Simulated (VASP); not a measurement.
# NaAsF6 (R-3) in VASP: single point with r2SCAN

Aim: the single point of NaAsF6 with r2SCAN.

Everything below comes from runs of VASP 6.6.1. Logs are shortened: lines on timing, memory, paths and dates and some standing lists are left out, and cuts for length are marked.

### Step 1. The crystal as given

It takes space group R-3 (No. 148, trigonal). The conventional cell has a = 5.380 Å, b = 5.380 Å, c = 14.187 Å, α = 90.00°, β = 90.00°, γ = 120.00°. Around Na (site symmetry -3) lie 6 F at 2.32 Å. Around As (site symmetry -3) lie 6 F at 1.75 Å. Around F (site symmetry 1) lie 1 As at 1.75 Å.

The cell comes from a database or a generator and needn't be the stable form of this composition.

### Step 2. Single point, r2SCAN

POSCAR reads:

```
NaAsF6
1.0
    2.6902202800      1.5531994000      4.7288712900
   -2.6902202800      1.5531994000      4.7288712900
    0.0000000000     -3.1063988100      4.7288712900
Na As F
1 1 6
Direct
    0.5000000000      0.5000000000      0.5000000000
    0.0000000000      0.0000000000      0.0000000000
    0.2092515600      0.8957780000      0.6812452600
    0.8957780000      0.6812452600      0.2092515600
    0.6812452600      0.2092515600      0.8957780000
    0.7907484400      0.1042220000      0.3187547400
    0.1042220000      0.3187547400      0.7907484400
    0.3187547400      0.7907484400      0.1042220000
```

INCAR.step1 reads:

```
  ALGO = Normal
  EDIFF = 1E-4
  ENCUT = 520
  GGA = PE
  ISMEAR = -1
  LASPH = True
  LCHARG = False
  LREAL = False
  LWAVE = True
  NBANDS = 37
  NELM = 60
  PREC = Accurate
  SIGMA = 0.01
```

INCAR.step2 reads:

```
  ALGO = Normal
  EDIFF = 1E-7
  ENCUT = 520
  ISIF = 2
  ISMEAR = -1
  ISTART = 1
  LASPH = True
  LCHARG = True
  LELF = True
  LMIXTAU = True
  LREAL = False
  LVHAR = True
  LWAVE = False
  METAGGA = R2SCAN
  NBANDS = 37
  NELM = 60
  PREC = Accurate
  SIGMA = 0.01
```

KPOINTS reads:

```
Automatic mesh
0
Gamma
  2 2 2
  0.25 0.25 0.25
```

Potentials or basis: VASP PAW PBE potentials, release 64 (Na_pv, As, F).

On the command line:

```console
> cat potpaw_PBE.64/Na_pv/POTCAR potpaw_PBE.64/As/POTCAR potpaw_PBE.64/F/POTCAR > POTCAR
> cp INCAR.step1 INCAR
> mpirun -np 1 vasp_std > vasp.out
> cp INCAR.step2 INCAR
> mpirun -np 1 vasp_std > vasp.out
```

OUTCAR:

```text
EDIFF = 1E-7
   ENCUT = 520
   ISIF = 2
   ISMEAR = -1
   ISTART = 1
   LASPH = True
   LREAL = False
   METAGGA = R2SCAN
   NELM = 60
   PREC = Accurate

 ion  position               nearest neighbor table
   1  0.500  0.500  0.500-   4 2.32   7 2.32   6 2.32   3 2.32   5 2.32   8 2.32
   2  0.000  0.000  0.000-   4 1.75   7 1.75   5 1.75   8 1.75   3 1.75   6 1.75
   3  0.209  0.896  0.681-   2 1.75   1 2.32
   4  0.896  0.681  0.209-   2 1.75   1 2.32
   5  0.681  0.209  0.896-   2 1.75   1 2.32
   6  0.791  0.104  0.319-   2 1.75   1 2.32
   7  0.104  0.319  0.791-   2 1.75   1 2.32
   8  0.319  0.791  0.104-   2 1.75   1 2.32

  LATTYP: Found a trigonal (rhomboedric) cell.
 ALAT       =     5.6579092612
 COS(alpha) =     0.5478383512

  Lattice vectors:

 A1 = (   2.6902202800,   1.5531994000,   4.7288712900)
 A2 = (  -2.6902202800,   1.5531994000,   4.7288712900)
 A3 = (   0.0000000000,  -3.1063988100,   4.7288712900)

Analysis of symmetry for initial positions (statically):
=====================================================================
 Subroutine PRICEL returns:
 Original cell was already a primitive cell.

 Routine SETGRP: Setting up the symmetry group for a
 trigonal (rhombohedral) supercell.

 Subroutine GETGRP returns: Found  6 space group operations
 (whereof  6 operations were pure point group operations)
 out of a pool of 12 trial point group operations.

The static configuration has the point symmetry S_6 .

Analysis of symmetry for dynamics (positions and initial velocities):
=====================================================================
 Subroutine PRICEL returns:
 Original cell was already a primitive cell.

 Routine SETGRP: Setting up the symmetry group for a
 trigonal (rhombohedral) supercell.

 Subroutine GETGRP returns: Found  6 space group operations
 (whereof  6 operations were pure point group operations)
 out of a pool of 12 trial point group operations.

The dynamic configuration has the point symmetry S_6 .

 Subroutine INISYM returns: Found  6 space group operations
 (whereof  6 operations are pure point group operations),
 and found     1 'primitive' translations

----------------------------------------------------------------------------------------
[... 86 lines left out ...]
   EDIFFG = 0.1E-05   stopping-criterion for IOM
   NSW    =      0    number of steps for IOM
   IBRION =     -1    ionic relax: 0-MD 1-quasi-New 2-CG
   NFREE  =      0    steps in history (QN), initial steepest desc. (CG)
   ISIF   =      2    stress and relaxation
   ISYM   =      2    0-nonsym 1-usesym 2-fastsym
   POTIM  = 0.5000    time-step for ionic-motion
   TEBEG  =    0.0;   TEEND  =   0.0 temperature during run
   PSTRESS=    0.0 pullay stress
   NELECT =      54.0000    total number of electrons
   NUPDOWN=      -1.0000    fix difference up-down
   EMIN   =  10.00;   EMAX   =-10.00  energy-range for DOS
   EFERMI =   0.00;   METHOD = LEGACY
   ISMEAR =    -1;   SIGMA  =   0.01  broadening in eV -4-tet -1-fermi 0-gaus
   EFERMI_NEDOS =   21; number of points for ismear=-14 and -15
   IALGO  =     38    algorithm
   IMIX   =      4    mixing-type and parameters
     AMIX     =   0.40;   BMIX     =  1.00
     AMIX_MAG =   1.60;   BMIX_MAG =  1.00
  volume/ion in A,a.u.               =      14.82       100.01
  Fermi-wavevector in a.u.,A,eV,Ry     =   1.259597  2.380292 21.586781  1.586584
  Thomas-Fermi vector in A             =   2.393148
   LORBIT       =      0    0 simple, 1 ext, 2 COOP (PROOUT), +10 PAW based schemes
   METAGGA = R2SCAN    functional components
   LHFCALC =     F    Hartree Fock is set to
   AEXX    =    0.0000 exact exchange contribution
   IVDW    =     0    specifies the selected vdW correction
   LEPSILON=     F    determine dielectric tensor
   LRPA    =     F    only Hartree local field effects (RPA)
 non-spin polarized calculation
  energy-cutoff  :      520.00
  volume of cell :      118.56
 maximum number of plane-waves:      3189
 NGX is ok and might be reduce to    42
   NGX = 21   NGY = 21   NGZ = 21

 number of electron      53.9999986 magnetization

 Free energy of the ion-electron system (eV)
  ---------------------------------------------------
  ext. energy  EPLUGINS =         0.00000000
  ---------------------------------------------------
  free energy    TOTEN  =       -57.34191484 eV

  energy without entropy =      -57.34191484  energy(sigma->0) =      -57.34191484

 E-fermi :  -4.0455     XC(G=0):  -8.5539

 val. band max:       -4.4066637858   @ k =  -0.3750  -0.3750   0.1250
 cond. band min:       2.0679636972   @ k =   0.1250   0.1250   0.1250
 fundamental gap:      6.4746274830
 Fermi energy:        -4.0454716186

 k-point     1 :       0.1250    0.1250    0.1250
  band No.  band energies     occupation
      1     -27.6837      2.00000
      2     -26.2091      2.00000
      3     -26.1846      2.00000
      4     -26.1846      2.00000
      5     -25.4781      2.00000
      6     -25.4781      2.00000
[... 149 lines left out ...]
     36      11.6877      0.00000
     37      12.2151      0.00000

------------------------ aborting loop because EDIFF is reached ----------------------------------------

  FORCE on cell =-STRESS in cart. coord.  units (eV):
  Direction    XX          YY          ZZ          XY          YZ          ZX
  --------------------------------------------------------------------------------------
  -------------------------------------------------------------------------------------
  Total       -1.3988657     -1.3988657     -1.3877656     -0.0000001      0.0000000      0.0000000
  in kB      -18.9043955    -18.9043955    -18.7543881     -0.0000010      0.0000000      0.0000000
  external PRESSURE =     -18.8543930 kB  Pullay stress =       0.0000000 kB

 VOLUME and BASIS-vectors are now :
 -----------------------------------------------------------------------------
  energy-cutoff  :      520.00
  volume of cell :      118.56
      direct lattice vectors                 reciprocal lattice vectors
     2.690220280  1.553199400  4.728871290     0.185858386  0.107305389  0.070488984
    -2.690220280  1.553199400  4.728871290    -0.185858386  0.107305389  0.070488984
     0.000000000 -3.106398810  4.728871290     0.000000000 -0.214610779  0.070488984

 POSITION                                       TOTAL-FORCE (eV/Angst)
 -----------------------------------------------------------------------------------
      0.00000     -0.00000      7.09331        -0.000000      0.000000      0.000000
      0.00000      0.00000      0.00000        -0.000000     -0.000000      0.000000
     -1.84691     -0.39989      8.44706        -0.028308     -0.090585      0.055597
      0.57714      1.79941      8.44706        -0.064295      0.069808      0.055597
      1.26977     -1.39952      8.44706         0.092603      0.020777      0.055597
      1.84691      0.39989      5.73955         0.028308      0.090585     -0.055597
     -0.57714     -1.79941      5.73955         0.064295     -0.069808     -0.055597
     -1.26977      1.39952      5.73955        -0.092603     -0.020777     -0.055597
 -----------------------------------------------------------------------------------
    total drift:                               -0.000000      0.000000     -0.000000

  FREE ENERGIE OF THE ION-ELECTRON SYSTEM (eV)
  ---------------------------------------------------
  free  energy   TOTEN  =       -57.3419148394 eV

  energy  without entropy=      -57.3419148394  energy(sigma->0) =      -57.34191484
```

OSZICAR.step1:

```text
N       E                     dE             d eps       ncg     rms          rms(c)
DAV:   1     0.545080711267E+03    0.54508E+03   -0.29551E+04   296   0.151E+03
DAV:   2     0.989334778688E+01   -0.53519E+03   -0.50546E+03   344   0.401E+02
DAV:   3    -0.389778121559E+02   -0.48871E+02   -0.48560E+02   329   0.133E+02
DAV:   4    -0.400355714855E+02   -0.10578E+01   -0.10539E+01   392   0.213E+01
DAV:   5    -0.400534658815E+02   -0.17894E-01   -0.17882E-01   360   0.273E+00    0.140E+01
DAV:   6    -0.357837266266E+02    0.42697E+01   -0.11490E+01   350   0.207E+01    0.559E+00
DAV:   7    -0.357355073271E+02    0.48219E-01   -0.79635E-01   363   0.431E+00    0.254E+00
DAV:   8    -0.357152284919E+02    0.20279E-01   -0.66697E-02   363   0.196E+00    0.686E-01
DAV:   9    -0.357157646864E+02   -0.53619E-03   -0.11426E-02   395   0.722E-01    0.172E-01
DAV:  10    -0.357159571915E+02   -0.19251E-03   -0.16327E-03   353   0.278E-01    0.930E-02
DAV:  11    -0.357159937081E+02   -0.36517E-04   -0.10412E-04   230   0.663E-02
   1 F= -.35715994E+02 E0= -.35715994E+02  d E =-.210952E-10
```

Wall time 77 s (1 thread of Intel Xeon Platinum 8375C at 2.90GHz (Ice Lake), shared host); peak memory 0.28 GiB.

What came out:

```
Free energy            : -57.3419 eV
Pressure               : -1.9 GPa
Largest force          : 0.110 eV/Å
Band gap on the k mesh : 6.47 eV, indirect (least direct gap 6.48 eV)
```

Forces on the atoms (eV/Å):
```
Na   0.000  0.000  0.000
As   0.000  0.000  0.000
F   -0.028 -0.091  0.056
F   -0.064  0.070  0.056
F    0.093  0.021  0.056
F    0.028  0.091 -0.056
F    0.064 -0.070 -0.056
F   -0.093 -0.021 -0.056
```

Levels at points of the mesh, in eV from the valence-band top:
| k point | band 25 | band 26 | band 27 | band 28 | band 29 | band 30 |
| --- | --- | --- | --- | --- | --- | --- |
| (0.12, 0.12, 0.12) | -0.16 | -0.01 | -0.01 | 6.47 | 10.97 | 12.71 |

Caveat: the k mesh is coarse (spacing up to 0.71 Å⁻¹), so the values aren't converged; the PAW data sets were made with another functional, which shifts forces and pressure a little. r2SCAN opens gaps a little over a GGA but as a rule still falls short of measured ones.
